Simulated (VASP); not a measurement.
# DyPaO4 (P4/mmm) in VASP: relaxation of shape and atoms at fixed volume with LDA+U

Aim: the relaxation of shape and atoms at fixed volume of DyPaO4 with LDA+U.

Everything below comes from runs of VASP 6.6.1. Logs are shortened: lines on timing, memory, paths and dates and some standing lists are left out, and cuts for length are marked.

**1. The cell of the first run**

The structure is tetragonal, space group P4/mmm (No. 123). Conventional cell: a = 3.745 Å, b = 3.745 Å, c = 5.289 Å, α = 90.00°, β = 90.00°, γ = 90.00°. Within 3.1 Å of Dy (site symmetry 4/mmm) lie 8 O at 2.32 Å. Within 3.0 Å of O (site symmetry 2mm) lie 2 Pa at 2.26 Å and 2 Dy at 2.32 Å and 6 O at 2.55 to 2.74 Å. Pa (site symmetry 4/mmm) has 8 O at 2.26 Å within 3.0 Å.

**2. Relaxation of shape and atoms at fixed volume, LDA+U, collinear spin, ferromagnetic start**

INCAR reads:

```
  PREC = Accurate
  ENCUT = 600
  EDIFF = 1E-7
  ISMEAR = 0
  SIGMA = 0.05
  LREAL = False
  LASPH = True
  NELM = 150
  ALGO = Normal
  ISIF = 4
  LWAVE = False
  LCHARG = False
  ISPIN = 2
  MAGMOM = 5.37 0 0 0 0 0
  LORBIT = 11
  LMAXMIX = 6
  LDAU = True
  LDAUTYPE = 2
  LDAUL = 3 -1 -1
  LDAUU = 2 0 0
  LDAUJ = 0 0 0
  LDAUPRINT = 1
  GGA = CA
  IBRION = 2
  NSW = 60
  EDIFFG = -0.01
```

KPOINTS reads:

```
Automatic mesh
0
Gamma
  6 6 4
```

POSCAR reads:

```
DyPaO4
1.0
    3.7449166425      0.0000000000      0.0000000000
    0.0000000000      3.7449166425      0.0000000000
    0.0000000000      0.0000000000      5.2890230524
Dy O Pa
1 4 1
Direct
    0.0000000000      0.0000000000      0.0000000000
    0.5000000000      0.0000000000      0.7407106321
    0.0000000000      0.5000000000      0.2592893679
    0.5000000000      0.0000000000      0.2592893679
    0.0000000000      0.5000000000      0.7407106321
    0.5000000000      0.5000000000      0.5000000000
```

Potentials or basis: VASP PAW PBE potentials, release 64 (Dy, O, Pa).

Run with:

```sh
cat potpaw_PBE.64/Dy/POTCAR potpaw_PBE.64/O/POTCAR potpaw_PBE.64/Pa/POTCAR > POTCAR
mpirun -np 1 vasp_std > vasp.out
```

OUTCAR:

```text
PREC = Accurate
   ENCUT = 600
   EDIFF = 1E-7
   ISMEAR = 0
   LREAL = False
   LASPH = True
   NELM = 150
   ISIF = 4
   ISPIN = 2
   LORBIT = 11
   GGA = CA
   IBRION = 2
   NSW = 60
   EDIFFG = -0.01

 ion  position               nearest neighbor table
   1  0.000  0.000  0.000-   2 2.32   3 2.32   4 2.32   5 2.32   3 2.32   5 2.32   2 2.32   4 2.32

   2  0.500  0.000  0.741-   6 2.26   6 2.26   1 2.32   1 2.32
   3  0.000  0.500  0.259-   6 2.26   6 2.26   1 2.32   1 2.32
   4  0.500  0.000  0.259-   6 2.26   6 2.26   1 2.32   1 2.32
   5  0.000  0.500  0.741-   6 2.26   6 2.26   1 2.32   1 2.32
   6  0.500  0.500  0.500-   2 2.26   3 2.26   4 2.26   5 2.26   2 2.26   4 2.26   3 2.26   5 2.26

  LATTYP: Found a simple tetragonal cell.
 ALAT       =     3.7449166425
 C/A-ratio  =     1.4123206355

  Lattice vectors:

 A1 = (   3.7449166425,   0.0000000000,   0.0000000000)
 A2 = (   0.0000000000,   3.7449166425,   0.0000000000)
 A3 = (   0.0000000000,   0.0000000000,   5.2890230524)

Analysis of symmetry for initial positions (statically):
=====================================================================
 Subroutine PRICEL returns:
 Original cell was already a primitive cell.

 Routine SETGRP: Setting up the symmetry group for a
 simple tetragonal supercell.

 Subroutine GETGRP returns: Found 16 space group operations
 (whereof 16 operations were pure point group operations)
 out of a pool of 16 trial point group operations.

The static configuration has the point symmetry D_4h.

Analysis of symmetry for dynamics (positions and initial velocities):
=====================================================================
 Subroutine PRICEL returns:
 Original cell was already a primitive cell.

 Routine SETGRP: Setting up the symmetry group for a
 simple tetragonal supercell.

 Subroutine GETGRP returns: Found 16 space group operations
 (whereof 16 operations were pure point group operations)
 out of a pool of 16 trial point group operations.

The dynamic configuration has the point symmetry D_4h.

Analysis of structural, dynamic, and magnetic symmetry:
=====================================================================
 Subroutine PRICEL returns:
 Original cell was already a primitive cell.

 Routine SETGRP: Setting up the symmetry group for a
 simple tetragonal supercell.

 Subroutine GETGRP returns: Found 16 space group operations
 (whereof 16 operations were pure point group operations)
 out of a pool of 16 trial point group operations.

The overall configuration has the point symmetry D_4h.

 Subroutine INISYM returns: Found 16 space group operations
 (whereof 16 operations are pure point group operations),
 and found     1 'primitive' translations

[... 195 lines left out ...]

 onsite density matrix

spin component  1

  0.9997 -0.0000  0.0002 -0.0000  0.0000 -0.0000  0.0000
 -0.0000  1.0003 -0.0000 -0.0000 -0.0000  0.0000 -0.0000
  0.0002 -0.0000  1.0007  0.0000  0.0000  0.0000 -0.0000
 -0.0000 -0.0000  0.0000  1.0011 -0.0000 -0.0000  0.0000
  0.0000 -0.0000  0.0000 -0.0000  1.0007 -0.0000 -0.0002
 -0.0000  0.0000  0.0000 -0.0000 -0.0000  1.0224 -0.0000
  0.0000 -0.0000 -0.0000  0.0000 -0.0002 -0.0000  0.9997

spin component  2

  0.3606  0.0000 -0.4672  0.0000 -0.0000  0.0000  0.0000
  0.0000  0.0135 -0.0000 -0.0000 -0.0000  0.0000 -0.0000
 -0.4672 -0.0000  0.6450 -0.0000  0.0000  0.0000  0.0000
  0.0000 -0.0000 -0.0000  0.0180 -0.0000  0.0000  0.0000
 -0.0000 -0.0000  0.0000 -0.0000  0.6450  0.0000  0.4672
  0.0000  0.0000  0.0000  0.0000  0.0000  0.0835  0.0000
  0.0000 -0.0000  0.0000  0.0000  0.4672  0.0000  0.3606

 occupancies and eigenvectors

  o =  0.0135  v =  0.0000  0.0000  0.0000  0.0000  0.0000  0.0000  0.0000  0.0000 -1.0000 -0.0000  0.0000  0.0000  0.0000 -0.0000      0.0000  0.0000  0.0000  0.0000  0.0000  0.0000  0.0000  0.0000  0.0000  0.0000  0.0000  0.0000  0.0000  0.0000
  o =  0.0144  v =  0.0000  0.0000  0.0000  0.0000  0.0000  0.0000  0.0000  0.0000 -0.0000  0.0000 -0.0000 -0.5953  0.0000  0.8035      0.0000  0.0000  0.0000  0.0000  0.0000  0.0000  0.0000  0.0000  0.0000  0.0000  0.0000  0.0000  0.0000  0.0000
  o =  0.0144  v =  0.0000  0.0000  0.0000  0.0000  0.0000  0.0000  0.0000 -0.8035  0.0000 -0.5953  0.0000 -0.0000  0.0000  0.0000      0.0000  0.0000  0.0000  0.0000  0.0000  0.0000  0.0000  0.0000  0.0000  0.0000  0.0000  0.0000  0.0000  0.0000
  o =  0.0180  v =  0.0000  0.0000  0.0000  0.0000  0.0000  0.0000  0.0000  0.0000 -0.0000 -0.0000 -1.0000  0.0000  0.0000 -0.0000      0.0000  0.0000  0.0000  0.0000  0.0000  0.0000  0.0000  0.0000  0.0000  0.0000  0.0000  0.0000  0.0000  0.0000
  o =  0.0835  v =  0.0000  0.0000  0.0000  0.0000  0.0000  0.0000  0.0000  0.0000 -0.0000 -0.0000 -0.0000 -0.0000 -1.0000  0.0000      0.0000  0.0000  0.0000  0.0000  0.0000  0.0000  0.0000  0.0000  0.0000  0.0000  0.0000  0.0000  0.0000  0.0000
  o =  0.9912  v =  0.0000  0.0000  0.0000  0.0000  0.0000  0.0000  0.0000  0.0000 -0.0000  0.0000 -0.0000  0.8035  0.0000  0.5953      0.0000  0.0000  0.0000  0.0000  0.0000  0.0000  0.0000  0.0000  0.0000  0.0000  0.0000  0.0000  0.0000  0.0000
  o =  0.9912  v =  0.0000  0.0000  0.0000  0.0000  0.0000  0.0000  0.0000 -0.5953  0.0000  0.8035 -0.0000  0.0000 -0.0000 -0.0000      0.0000  0.0000  0.0000  0.0000  0.0000  0.0000  0.0000  0.0000  0.0000  0.0000  0.0000  0.0000  0.0000  0.0000
  o =  0.9997  v = -0.0009  0.0000  0.0001 -0.0000  0.1621 -0.0000  0.9868  0.0000  0.0000  0.0000  0.0000  0.0000  0.0000  0.0000      0.0000  0.0000  0.0000  0.0000  0.0000  0.0000  0.0000  0.0000  0.0000  0.0000  0.0000  0.0000  0.0000  0.0000
  o =  0.9997  v =  0.9868 -0.0000 -0.1621 -0.0000  0.0001  0.0000  0.0009  0.0000  0.0000  0.0000  0.0000  0.0000  0.0000  0.0000      0.0000  0.0000  0.0000  0.0000  0.0000  0.0000  0.0000  0.0000  0.0000  0.0000  0.0000  0.0000  0.0000  0.0000
  o =  1.0003  v =  0.0000  1.0000  0.0000  0.0000  0.0000  0.0000 -0.0000  0.0000  0.0000  0.0000  0.0000  0.0000  0.0000  0.0000      0.0000  0.0000  0.0000  0.0000  0.0000  0.0000  0.0000  0.0000  0.0000  0.0000  0.0000  0.0000  0.0000  0.0000
  o =  1.0007  v =  0.1621 -0.0000  0.9868 -0.0000 -0.0000 -0.0000  0.0000  0.0000  0.0000  0.0000  0.0000  0.0000  0.0000  0.0000      0.0000  0.0000  0.0000  0.0000  0.0000  0.0000  0.0000  0.0000  0.0000  0.0000  0.0000  0.0000  0.0000  0.0000
  o =  1.0007  v = -0.0000  0.0000 -0.0000  0.0000 -0.9868  0.0000  0.1621  0.0000  0.0000  0.0000  0.0000  0.0000  0.0000  0.0000      0.0000  0.0000  0.0000  0.0000  0.0000  0.0000  0.0000  0.0000  0.0000  0.0000  0.0000  0.0000  0.0000  0.0000
  o =  1.0011  v =  0.0000 -0.0000  0.0000  1.0000  0.0000  0.0000  0.0000  0.0000  0.0000  0.0000  0.0000  0.0000  0.0000  0.0000      0.0000  0.0000  0.0000  0.0000  0.0000  0.0000  0.0000  0.0000  0.0000  0.0000  0.0000  0.0000  0.0000  0.0000
  o =  1.0224  v = -0.0000 -0.0000  0.0000 -0.0000 -0.0000  1.0000  0.0000  0.0000  0.0000  0.0000  0.0000  0.0000  0.0000  0.0000      0.0000  0.0000  0.0000  0.0000  0.0000  0.0000  0.0000  0.0000  0.0000  0.0000  0.0000  0.0000  0.0000  0.0000

--------------------------------------- Ionic step        2  -------------------------------------------

 number of electron      56.9999996 magnetization       5.0000001

 Free energy of the ion-electron system (eV)
  ---------------------------------------------------
  ext. energy  EPLUGINS =         0.00000000
  ---------------------------------------------------
  free energy    TOTEN  =       -63.88129841 eV

  energy without entropy =      -63.88129841  energy(sigma->0) =      -63.88129841

 E-fermi :   6.5249     XC(G=0): -12.2777

 val. band max:        6.1754866308   @ k =   0.0000   0.0000   0.5000
 cond. band min:       7.5756212501   @ k =   0.5000   0.0000   0.5000
 fundamental gap:      1.4001346193
 Fermi energy:         6.5249072322

 spin component 1

 k-point     1 :       0.0000    0.0000    0.0000
  band No.  band energies     occupation
      1     -39.5169      1.00000
      2     -34.6741      1.00000
      3     -16.2875      1.00000
      4     -15.4250      1.00000
      5     -15.4250      1.00000
      6     -13.2588      1.00000
[... 1913 lines left out ...]
     36       9.3709      0.00000
     37       9.6211      0.00000

 [... further k-points ...]
[... 5 lines left out ...]
  --------------------------------------------------------------------------------------
  -------------------------------------------------------------------------------------
  Total        0.4352169      0.4352169      0.4100881      0.0000000      0.0000000     -0.0000000
  in kB        9.4006218      9.4006218      8.8578424      0.0000000      0.0000000     -0.0000000
  external PRESSURE =       9.2196953 kB  Pullay stress =       0.0000000 kB

 VOLUME and BASIS-vectors are now :
 -----------------------------------------------------------------------------
  energy-cutoff  :      600.00
  volume of cell :       74.18
      direct lattice vectors                 reciprocal lattice vectors
     3.744723697  0.000000000 -0.000000000     0.267042399  0.000000000  0.000000000
     0.000000000  3.744723697  0.000000000     0.000000000  0.267042399  0.000000000
    -0.000000000 -0.000000000  5.289568096     0.000000000  0.000000000  0.189051352

 POSITION                                       TOTAL-FORCE (eV/Angst)
 -----------------------------------------------------------------------------------
     -0.00000      3.74472      5.28957         0.000000     -0.000000      0.000000
      1.87236     -0.00000      3.91947         0.000000      0.000000     -0.004858
      3.74472      1.87236      1.37010        -0.000000     -0.000000      0.004858
      1.87236      3.74472      1.37010        -0.000000     -0.000000      0.004858
      3.74472      1.87236      3.91947         0.000000      0.000000     -0.004858
      1.87236      1.87236      2.64478         0.000000     -0.000000      0.000000
 -----------------------------------------------------------------------------------
    total drift:                                0.000000      0.000000      0.000000

  FREE ENERGIE OF THE ION-ELECTRON SYSTEM (eV)
  ---------------------------------------------------
  free  energy   TOTEN  =       -63.8812984121 eV

  energy  without entropy=      -63.8812984121  energy(sigma->0) =      -63.88129841

 reached required accuracy - stopping structural energy minimisation

 total charge

# of ion       s       p       d       f       tot
--------------------------------------------------
    1        2.086   5.893   0.589   9.136  17.704
    2        1.555   3.488   0.000   0.000   5.043
    3        1.555   3.488   0.000   0.000   5.043
    4        1.555   3.488   0.000   0.000   5.043
    5        1.555   3.488   0.000   0.000   5.043
    6        2.178   6.137   1.290   1.451  11.055
--------------------------------------------------
tot         10.484  25.980   1.878  10.587  48.929

 magnetization (x)

# of ion       s       p       d       f       tot
--------------------------------------------------
    1        0.003  -0.049   0.019   4.896   4.868
    2        0.000   0.013   0.000   0.000   0.013
    3        0.000   0.013   0.000   0.000   0.013
    4        0.000   0.013   0.000   0.000   0.013
    5        0.000   0.013   0.000   0.000   0.013
    6        0.000   0.001  -0.001  -0.003  -0.003
--------------------------------------------------
tot          0.004   0.002   0.018   4.892   4.916
```

Wall time 16 min (1 thread of Intel Xeon 6975P-C (Granite Rapids), shared host); peak memory 0.31 GiB.

Results:

```yaml
Free_energy: -63.8813 eV
Energy_gained_by_relaxing: 0.0 meV/atom
Ionic_steps: 2
Pressure_after_relaxing: 0.9 GPa
Largest_force_after_relaxing: 0.005 eV/Å
Band_gap_on_the_k_mesh: 1.40 eV (least direct gap 1.59 eV)
Net_moment: 5.00 μB per cell
Site_moments: Dy +4.87; O +0.01; Pa -0.00 μB
Valence_electrons_inside_the_program's_atomic_spheres: Dy 17.70; O 5.04; Pa 11.05
```

Forces in eV/Å, atoms in the order of the input:
```
Dy   0.000  0.000  0.000
O    0.000  0.000 -0.005
O    0.000  0.000  0.005
O    0.000  0.000  0.005
O    0.000  0.000 -0.005
Pa   0.000  0.000  0.000
```

Final structure:
```
Dy O Pa
1.0
     3.74472    0.00000    0.00000
     0.00000    3.74472    0.00000
     0.00000    0.00000    5.28957
Dy O Pa
1 4 1
Cartesian
  0.0000 3.7447 5.2896
  1.8724 0.0000 3.9195
  3.7447 1.8724 1.3701
  1.8724 3.7447 1.3701
  3.7447 1.8724 3.9195
  1.8724 1.8724 2.6448
```

Levels at points of the mesh, in eV from the valence-band top:
Spin up:
```
           k point  band 29  band 30  band 31  band 32  band 33  band 34
(0.00, 0.00, 0.00)    -1.98    -1.98    -1.69     2.08     2.76     2.76
(0.50, 0.00, 0.00)    -2.37    -1.50    -1.49     1.87     2.34     2.63
(0.50, 0.50, 0.00)    -2.00    -1.85    -0.78     2.24     2.24     2.36
(0.00, 0.00, 0.50)    -1.99    -1.34    -1.34     2.00     2.62     2.62
(0.50, 0.00, 0.50)    -2.06    -2.01    -1.84     2.08     2.39     2.58
(0.50, 0.50, 0.50)    -2.65    -1.79    -1.03     1.61     2.25     2.25
```
Spin down:
| k point | band 22 | band 23 | band 24 | band 25 | band 26 | band 27 | band 28 | band 29 | band 30 | band 31 |
| --- | --- | --- | --- | --- | --- | --- | --- | --- | --- | --- |
| (0.00, 0.00, 0.00) | -2.28 | -2.22 | -2.07 | -0.20 | -0.20 | 1.66 | 1.72 | 1.72 | 1.78 | 2.08 |
| (0.50, 0.00, 0.00) | -2.69 | -1.60 | -1.47 | -0.43 | -0.23 | 1.64 | 1.70 | 1.70 | 1.89 | 2.01 |
| (0.50, 0.50, 0.00) | -2.08 | -1.92 | -1.41 | -0.39 | -0.39 | 1.56 | 1.56 | 1.86 | 1.94 | 1.96 |
| (0.00, 0.00, 0.50) | -1.97 | -1.91 | -1.91 | 0.00 | 0.00 | 1.60 | 1.71 | 1.71 | 1.91 | 2.00 |
| (0.50, 0.00, 0.50) | -2.40 | -2.19 | -2.05 | -0.44 | -0.19 | 1.40 | 1.63 | 1.71 | 1.97 | 1.99 |
| (0.50, 0.50, 0.50) | -2.73 | -1.70 | -1.63 | -0.39 | -0.39 | 1.64 | 1.71 | 1.71 | 1.81 | 1.87 |

Eigenvalues of the final occupation matrices:
| site | spin | trace | eigenvalues |
| --- | --- | --- | --- |
| site 1 f | 1 | 7.02 | 1.00 1.00 1.00 1.00 1.00 1.00 1.02 |
| site 1 f | 2 | 2.13 | 0.01 0.01 0.01 0.02 0.08 0.99 0.99 |

Caveat: the magnetic or orbital state may not be the lowest; the PAW data sets were made with another functional, which shifts forces and pressure a little; spin-orbit coupling is left out, which moves the levels of the heavy elements. The state reached can hang on the start; a lower one may exist.
